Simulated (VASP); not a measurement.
# BaNi2P2 (I4/mmm) in VASP: further runs

One crystal, BaNi2P2, is run at these levels: LDA, PBE, BLYP+D3, BLYP+D3(BJ); tasks: single point, relaxation of cell and atoms.

Everything below comes from runs of VASP 6.6.1. Logs are shortened: lines on timing, memory, paths and dates and some standing lists are left out, and cuts for length are marked.

### Step 1. Starting point

Symmetry: I4/mmm, No. 139, tetragonal system. Conventional cell: a = 3.909 Å, b = 3.909 Å, c = 12.082 Å, α = 90.00°, β = 90.00°, γ = 90.00°. Ba (site symmetry 4/mmm) is surrounded by 8 P at 3.38 Å and 8 Ni at 3.60 Å. Ni (site symmetry -4m2) has 4 P at 2.23 Å as nearest neighbours. P (site symmetry 4mm) is surrounded by 4 Ni at 2.23 Å.

The cell is a database's computed one.

### Step 2. Single point, LDA, collinear spin, random start

Input file INCAR:

```
SYSTEM = BaNi2P2
PREC = Accurate ; ENCUT = 520
EDIFF = 1E-7 ; ISMEAR = -1
SIGMA = 0.05 ; LREAL = .FALSE.
LASPH = .TRUE. ; NELM = 150
ALGO = Normal ; ISIF = 2
LWAVE = .FALSE. ; LCHARG = .FALSE.
ISPIN = 2 ; MAGMOM = 0 -0.94 0.08 0 0
LORBIT = 11 ; LMAXMIX = 4
NBANDS = 32
```

Input file KPOINTS:

```
Automatic mesh
0
G
  7 7 7
  0 0 0
```

Input file POSCAR:

```
BaNi2P2
1.0
   -1.9547469421      1.9547469421      6.0411301560
    1.9547469421     -1.9547469421      6.0411301560
    1.9547469421      1.9547469421     -6.0411301560
Ba Ni P
1 2 2
Direct
    0.0000000000      0.0000000000      0.0000000000
    0.2500000000      0.7500000000      0.5000000000
    0.7500000000      0.2500000000      0.5000000000
    0.3392298700      0.3392298700      0.0000000000
    0.6607701300      0.6607701300      0.0000000000
```

Potentials or basis: VASP PAW LDA potentials, release 64 (Ba_sv, Ni, P).

On the command line:

```bash
> cat potpaw_LDA.64/Ba_sv/POTCAR potpaw_LDA.64/Ni/POTCAR potpaw_LDA.64/P/POTCAR > POTCAR
> mpirun -np 1 vasp_std > vasp.out
```

OUTCAR:

```text
SYSTEM = BaNi2P2
   PREC = Accurate
   ENCUT = 520
   EDIFF = 1E-7
   ISMEAR = -1
   LREAL = .FALSE.
   LASPH = .TRUE.
   NELM = 150
   ISIF = 2
   ISPIN = 2
   LORBIT = 11

 ion  position               nearest neighbor table
   1  0.000  0.000  0.000-   5 3.38   4 3.38   5 3.38   4 3.38   5 3.38   4 3.38   4 3.38   5 3.38
                             2 3.60   3 3.60   3 3.60   2 3.60   3 3.60   2 3.60   2 3.60   3 3.60
   2  0.250  0.750  0.500-   5 2.23   4 2.23   4 2.23   5 2.23   3 2.76   3 2.76   3 2.76   3 2.76
                             1 3.60   1 3.60   1 3.60   1 3.60
   3  0.750  0.250  0.500-   5 2.23   4 2.23   4 2.23   5 2.23   2 2.76   2 2.76   2 2.76   2 2.76
                             1 3.60   1 3.60   1 3.60   1 3.60
   4  0.339  0.339  0.000-   2 2.23   3 2.23   2 2.23   3 2.23   1 3.38   1 3.38   1 3.38   1 3.38

   5  0.661  0.661  0.000-   2 2.23   3 2.23   2 2.23   3 2.23   1 3.38   1 3.38   1 3.38   1 3.38

  LATTYP: Found a body centered tetragonal cell.
 ALAT       =     3.9094938842
 C/A-ratio  =     3.0904921890

  Lattice vectors:

 A1 = (  -1.9547469421,   1.9547469421,   6.0411301560)
 A2 = (   1.9547469421,  -1.9547469421,   6.0411301560)
 A3 = (   1.9547469421,   1.9547469421,  -6.0411301560)

Analysis of symmetry for initial positions (statically):
=====================================================================
 Subroutine PRICEL returns:
 Original cell was already a primitive cell.

 Routine SETGRP: Setting up the symmetry group for a
 body centered tetragonal supercell.

 Subroutine GETGRP returns: Found 16 space group operations
 (whereof 16 operations were pure point group operations)
 out of a pool of 16 trial point group operations.

The static configuration has the point symmetry D_4h.

Analysis of symmetry for dynamics (positions and initial velocities):
=====================================================================
 Subroutine PRICEL returns:
 Original cell was already a primitive cell.

 Routine SETGRP: Setting up the symmetry group for a
 body centered tetragonal supercell.

 Subroutine GETGRP returns: Found 16 space group operations
 (whereof 16 operations were pure point group operations)
 out of a pool of 16 trial point group operations.

The dynamic configuration has the point symmetry D_4h.

Analysis of structural, dynamic, and magnetic symmetry:
=====================================================================
 Subroutine PRICEL returns:
 Original cell was already a primitive cell.

 Routine SETGRP: Setting up the symmetry group for a
 body centered tetragonal supercell.

 Subroutine GETGRP returns: Found  8 space group operations
 (whereof  8 operations were pure point group operations)
 out of a pool of 16 trial point group operations.

The overall configuration has the point symmetry D_2d.

 Subroutine INISYM returns: Found  8 space group operations
 (whereof  8 operations are pure point group operations),
 and found     1 'primitive' translations

----------------------------------------------------------------------------------------

                                     Primitive cell

  volume of cell :      92.3335

  direct lattice vectors                    reciprocal lattice vectors
    -1.954746942  1.954746942  6.041130156     0.000000000  0.255787585  0.082765970
     1.954746942 -1.954746942  6.041130156     0.255787585  0.000000000  0.082765970
     1.954746942  1.954746942 -6.041130156     0.255787585  0.255787585  0.000000000

  length of vectors
     6.643592761  6.643592761  6.643592761     0.268844741  0.268844741  0.361738272

  position of ions in fractional coordinates (direct lattice)
     0.000000000  0.000000000  0.000000000
     0.250000000  0.750000000  0.500000000
     0.750000000  0.250000000  0.500000000
     0.339229870  0.339229870  0.000000000
     0.660770130  0.660770130  0.000000000

  ion indices of the primitive-cell ions
   primitive index   ion index
                 1           1
                 2           2
                 3           3
                 4           4
                 5           5

----------------------------------------------------------------------------------------

 KPOINTS: Automatic mesh

Automatic generation of k-mesh.
 Grid dimensions read from file:
 generate k-points for:    7    7    7

 Generating k-lattice:

  Cartesian coordinates                     Fractional coordinates (reciprocal lattice)
     0.000000000  0.036541084  0.011823710     0.142857143  0.000000000  0.000000000
     0.036541084  0.000000000  0.011823710     0.000000000  0.142857143  0.000000000
     0.036541084  0.036541084  0.000000000     0.000000000  0.000000000  0.142857143

  Length of vectors
     0.038406392  0.038406392  0.051676896

  Shift w.r.t. Gamma in fractional coordinates (k-lattice)
     0.000000000  0.000000000  0.000000000

 Subroutine IBZKPT returns following result:
 ===========================================

 Found     40 irreducible k-points:

 Following reciprocal coordinates:
            Coordinates               Weight
  0.000000  0.000000  0.000000      1.000000
  0.142857 -0.000000  0.000000      8.000000
  0.285714 -0.000000  0.000000      8.000000
  0.428571  0.000000  0.000000      8.000000
  0.142857  0.142857  0.000000      8.000000
  0.285714  0.142857  0.000000     16.000000
[... 16 lines left out ...]
 -0.142857  0.285714  0.142857      8.000000
 -0.428571  0.428571  0.142857      8.000000
 [... further k-points ...]
   k-points           NKPTS =     40   k-points in BZ     NKDIM =     40   number of bands    NBANDS=     32
   number of dos      NEDOS =    301   number of ions     NIONS =      5
   total plane-waves  NPLWV = 125000
   dimension x,y,z NGX =    50 NGY =   50 NGZ =   50
   dimension x,y,z NGXF=   100 NGYF=  100 NGZF=  100
   ions per type =               1   2   2
   NGX,Y,Z   is equivalent  to a cutoff of  12.51, 12.51, 12.51 a.u.
   NGXF,Y,Z  is equivalent  to a cutoff of  25.02, 25.02, 25.02 a.u.
 SYSTEM =  BaNi2P2
   PREC   = accura    normal or accurate (medium, high low for compatibility)
   ISTART =      0    job   : 0-new  1-cont  2-samecut
   ICHARG =      2    charge: 1-file 2-atom 10-const
   ISPIN  =      2    spin polarized calculation?
   LNONCOLLINEAR =      F non collinear calculations
   LSORBIT =      F    spin-orbit coupling
   LASPH  =      T    aspherical Exc in radial PAW
   ENCUT  =  520.0 eV  38.22 Ry    6.18 a.u.  12.35 12.35 12.35*2*pi/ulx,y,z
   NELM   =    150;   NELMIN=  2; NELMDL= -5     # of ELM steps
   EDIFF  = 0.1E-06   stopping-criterion for ELM
   LREAL  =      F    real-space projection
   EDIFFG = 0.1E-05   stopping-criterion for IOM
   NSW    =      0    number of steps for IOM
   IBRION =     -1    ionic relax: 0-MD 1-quasi-New 2-CG
   NFREE  =      0    steps in history (QN), initial steepest desc. (CG)
   ISIF   =      2    stress and relaxation
   ISYM   =      2    0-nonsym 1-usesym 2-fastsym
   POTIM  = 0.5000    time-step for ionic-motion
   TEBEG  =    0.0;   TEEND  =   0.0 temperature during run
   PSTRESS=    0.0 pullay stress
   NELECT =      40.0000    total number of electrons
   NUPDOWN=      -1.0000    fix difference up-down
   EMIN   =  10.00;   EMAX   =-10.00  energy-range for DOS
   EFERMI =   0.00;   METHOD = LEGACY
   ISMEAR =    -1;   SIGMA  =   0.05  broadening in eV -4-tet -1-fermi 0-gaus
   EFERMI_NEDOS =   21; number of points for ismear=-14 and -15
   IALGO  =     38    algorithm
   IMIX   =      4    mixing-type and parameters
     AMIX     =   0.40;   BMIX     =  1.00
     AMIX_MAG =   1.60;   BMIX_MAG =  1.00
  volume/ion in A,a.u.               =      18.47       124.62
  Fermi-wavevector in a.u.,A,eV,Ry     =   1.238725  2.340852 20.877335  1.534441
  Thomas-Fermi vector in A             =   2.373239
   LORBIT       =     11    0 simple, 1 ext, 2 COOP (PROOUT), +10 PAW based schemes
   GGA     = CA    functional components
   LHFCALC =     F    Hartree Fock is set to
   AEXX    =    0.0000 exact exchange contribution
   IVDW    =     0    specifies the selected vdW correction
   LEPSILON=     F    determine dielectric tensor
   LRPA    =     F    only Hartree local field effects (RPA)
 spin polarized calculation
  energy-cutoff  :      520.00
  volume of cell :       92.33
 maximum number of plane-waves:      2506
 NGX is ok and might be reduce to    50
   NGX = 25   NGY = 25   NGZ = 25

 number of electron      40.0000012 magnetization       0.0069444

 number of electron      40.0000012 magnetization      -0.0001316

 Free energy of the ion-electron system (eV)
  ---------------------------------------------------
  ext. energy  EPLUGINS =         0.00000000
  ---------------------------------------------------
  free energy    TOTEN  =       -31.73584607 eV

  energy without entropy =      -31.70708146  energy(sigma->0) =      -31.72146376

 E-fermi :   6.2439     XC(G=0): -10.8798

 val. band max:        6.1991090909   @ k =   0.2857   0.1429   0.0000
 cond. band min:       6.2508105804   @ k =   0.2857   0.1429   0.1429
 fundamental gap:      0.0517014895
 Fermi energy:         6.2438731511

 spin component 1

 k-point     1 :       0.0000    0.0000    0.0000
  band No.  band energies     occupation
      1     -21.5601      1.00000
      2      -7.1113      1.00000
      3      -6.5039      1.00000
      4      -6.5039      1.00000
      5      -6.1730      1.00000
      6      -3.7090      1.00000
[... 24 lines left out ...]
     31      13.6613      0.00000
     32      15.0652      0.00000

 k-point     2 :       0.1429   -0.0000    0.0000
  band No.  band energies     occupation
      1     -21.5457      1.00000
      2      -7.0900      1.00000
      3      -6.8215      1.00000
      4      -6.4845      1.00000
      5      -5.8286      1.00000
      6      -3.8147      1.00000
[... 24 lines left out ...]
     31      13.3633      0.00000
     32      14.1389      0.00000
[... 733 lines left out ...]
     31      13.5761      0.00000
     32      13.7731      0.00000

 k-point    24 :      -0.4286    0.4286    0.1429
  band No.  band energies     occupation
      1     -21.4425      1.00000
      2      -7.3649      1.00000
      3      -6.9598      1.00000
      4      -6.7599      1.00000
      5      -4.5316      1.00000
      6      -4.1795      1.00000
[... 24 lines left out ...]
     31      13.9183      0.00000
     32      14.6971      0.00000

 [... further k-points ...]

 spin component 2

 k-point     1 :       0.0000    0.0000    0.0000
  band No.  band energies     occupation
      1     -21.5601      1.00000
      2      -7.1113      1.00000
      3      -6.5039      1.00000
      4      -6.5039      1.00000
      5      -6.1730      1.00000
      6      -3.7090      1.00000
[... 24 lines left out ...]
     31      13.6613      0.00000
     32      15.0652      0.00000

 k-point     2 :       0.1429   -0.0000    0.0000
  band No.  band energies     occupation
      1     -21.5457      1.00000
      2      -7.0900      1.00000
      3      -6.8215      1.00000
      4      -6.4845      1.00000
      5      -5.8286      1.00000
      6      -3.8147      1.00000
[... 24 lines left out ...]
     31      13.3633      0.00000
     32      14.1359      0.00000
[... 733 lines left out ...]
     31      13.5761      0.00000
     32      13.7731      0.00000

 k-point    24 :      -0.4286    0.4286    0.1429
  band No.  band energies     occupation
      1     -21.4425      1.00000
      2      -7.3649      1.00000
      3      -6.9599      1.00000
      4      -6.7599      1.00000
      5      -4.5316      1.00000
      6      -4.1795      1.00000
[... 24 lines left out ...]
     31      13.9183      0.00000
     32      14.6971      0.00000

 [... further k-points ...]

------------------------ aborting loop because EDIFF is reached ----------------------------------------

  FORCE on cell =-STRESS in cart. coord.  units (eV):
  Direction    XX          YY          ZZ          XY          YZ          ZX
  --------------------------------------------------------------------------------------
  -------------------------------------------------------------------------------------
  Total       -3.0218576     -3.0218576     -2.9433925      0.0000000      0.0000000      0.0000000
  in kB      -52.4354875    -52.4354875    -51.0739556      0.0000000      0.0000000      0.0000000
  external PRESSURE =     -51.9816435 kB  Pullay stress =       0.0000000 kB

 VOLUME and BASIS-vectors are now :
 -----------------------------------------------------------------------------
  energy-cutoff  :      520.00
  volume of cell :       92.33
      direct lattice vectors                 reciprocal lattice vectors
    -1.954746942  1.954746942  6.041130156     0.000000000  0.255787585  0.082765970
     1.954746942 -1.954746942  6.041130156     0.255787585  0.000000000  0.082765970
     1.954746942  1.954746942 -6.041130156     0.255787585  0.255787585  0.000000000

 POSITION                                       TOTAL-FORCE (eV/Angst)
 -----------------------------------------------------------------------------------
      0.00000      0.00000      0.00000         0.000000     -0.000000      0.000000
      1.95475     -0.00000      3.02057         0.000000     -0.000000      0.000000
     -0.00000      1.95475      3.02057         0.000000     -0.000000      0.000000
      0.00000      0.00000      4.09866        -0.000000      0.000000     -0.173418
      0.00000      0.00000      7.98360        -0.000000      0.000000      0.173418
 -----------------------------------------------------------------------------------
    total drift:                                0.000000     -0.000000      0.000000

  FREE ENERGIE OF THE ION-ELECTRON SYSTEM (eV)
  ---------------------------------------------------
  free  energy   TOTEN  =       -31.7358460659 eV

  energy  without entropy=      -31.7070814637  energy(sigma->0) =      -31.72146376

 total charge

# of ion       s       p       d       tot
------------------------------------------
    1        2.007   5.581   0.370   7.958
    2        0.491   0.569   8.458   9.519
    3        0.491   0.569   8.458   9.519
    4        1.035   1.449   0.000   2.484
    5        1.035   1.449   0.000   2.484
--------------------------------------------------
tot          5.060   9.617  17.287  31.964

 magnetization (x)

# of ion       s       p       d       tot
------------------------------------------
    1       -0.000  -0.000  -0.000  -0.000
    2       -0.000  -0.000  -0.000  -0.000
    3       -0.000  -0.000  -0.000  -0.000
    4       -0.000  -0.000   0.000  -0.000
    5       -0.000  -0.000   0.000  -0.000
--------------------------------------------------
tot         -0.000  -0.000  -0.000  -0.000
```

Wall time 9.6 min (1 thread of Intel Xeon Platinum 8259CL at 2.50GHz (Skylake/Cascade Lake), shared host); peak memory 0.41 GiB.

Results:

```
Free energy                                           : -31.7358 eV
Pressure                                              : -5.2 GPa
Largest force                                         : 0.173 eV/Å
Band gap on the k mesh                                : none (metal or under the smearing width)
Net moment                                            : 0.00 μB per cell
Valence electrons inside the program's atomic spheres : Ba 7.96; Ni 9.52; P 2.48
```

Forces in eV/Å, atoms in the order of the input:
```
Ba   0.000  0.000  0.000
Ni   0.000  0.000  0.000
Ni   0.000  0.000  0.000
P    0.000  0.000 -0.173
P    0.000  0.000  0.173
```

### Step 3. Single point, PBE, collinear spin, ferromagnetic start

Input file INCAR:

```
SYSTEM = BaNi2P2
  PREC = Accurate
  ENCUT = 520
  EDIFF = 1E-7
  ISMEAR = 0
  SIGMA = 0.014
  LREAL = .False.
  LASPH = .True.
  NELM = 100
  ALGO = Fast
  ISIF = 2
  LWAVE = .False.
  LCHARG = .True.
  ISPIN = 2
  MAGMOM = 0 1 1 0 0
  LORBIT = 11
  LMAXMIX = 4
  GGA = PE
  LELF = .True.
  LVHAR = .True.
  NBANDS = 32
```

Input file KPOINTS:

```
regular mesh
0
Gamma
  10 10 10
  0 0 0
```

POSCAR is that of step 2.

Potentials or basis: VASP PAW PBE potentials, release 64 (Ba_sv, Ni, P).

On the command line:

```bash
> cat potpaw_PBE.64/Ba_sv/POTCAR potpaw_PBE.64/Ni/POTCAR potpaw_PBE.64/P/POTCAR > POTCAR
> mpirun -np 1 vasp_std > vasp.out
```

It took 25 min on 1 thread of AMD EPYC 9R14 (Zen 4), shared host; peak memory 0.75 GiB.

The run converged. Its results:

```
Free energy                                           : -27.5332 eV
Pressure                                              : 2.0 GPa
Largest force                                         : 0.311 eV/Å
Band gap on the k mesh                                : none (metal or under the smearing width)
Net moment                                            : 0.00 μB per cell
Valence electrons inside the program's atomic spheres : Ba 7.96; Ni 9.49; P 2.49
```

Forces on the atoms (eV/Å):
```
Ba   0.000  0.000  0.000
Ni   0.000  0.000  0.000
Ni   0.000  0.000  0.000
P    0.000  0.000  0.311
P    0.000  0.000 -0.311
```

Stress tensor (GPa, compression positive):
```
2.53 0.00 0.00
0.00 2.53 0.00
0.00 0.00 0.85
```

Levels at points of the mesh, in eV from the Fermi level:
Spin up:
```csv
k point,band 15,band 16,band 17,band 18,band 19,band 20,band 21,band 22,band 23,band 24
"(0.00, 0.00, 0.00)",-1.79,-1.65,-1.33,-1.33,-1.07,0.41,1.86,1.86,2.53,3.12
"(0.50, 0.00, 0.00)",-2.44,-2.35,-1.79,-1.76,0.30,0.37,0.58,0.90,2.20,2.97
"(0.50, 0.50, 0.00)",-2.45,-1.88,-1.88,-1.81,-1.58,-1.05,-0.84,-0.77,3.14,3.73
"(0.50, 0.50, 0.50)",-1.78,-1.15,-1.15,-1.07,-0.58,-0.48,0.66,1.62,1.62,2.45
```
Spin down:
| k point | band 15 | band 16 | band 17 | band 18 | band 19 | band 20 | band 21 | band 22 | band 23 | band 24 |
| --- | --- | --- | --- | --- | --- | --- | --- | --- | --- | --- |
| (0.00, 0.00, 0.00) | -1.79 | -1.65 | -1.33 | -1.33 | -1.07 | 0.41 | 1.86 | 1.86 | 2.53 | 3.12 |
| (0.50, 0.00, 0.00) | -2.44 | -2.35 | -1.79 | -1.76 | 0.30 | 0.37 | 0.58 | 0.90 | 2.20 | 2.97 |
| (0.50, 0.50, 0.00) | -2.45 | -1.88 | -1.88 | -1.81 | -1.58 | -1.05 | -0.84 | -0.77 | 3.14 | 3.73 |
| (0.50, 0.50, 0.50) | -1.78 | -1.15 | -1.15 | -1.07 | -0.58 | -0.48 | 0.66 | 1.62 | 1.62 | 2.45 |

The run has no spin-orbit coupling, so splittings on Ba are missing.

(Part 1 of 2 ends here.)
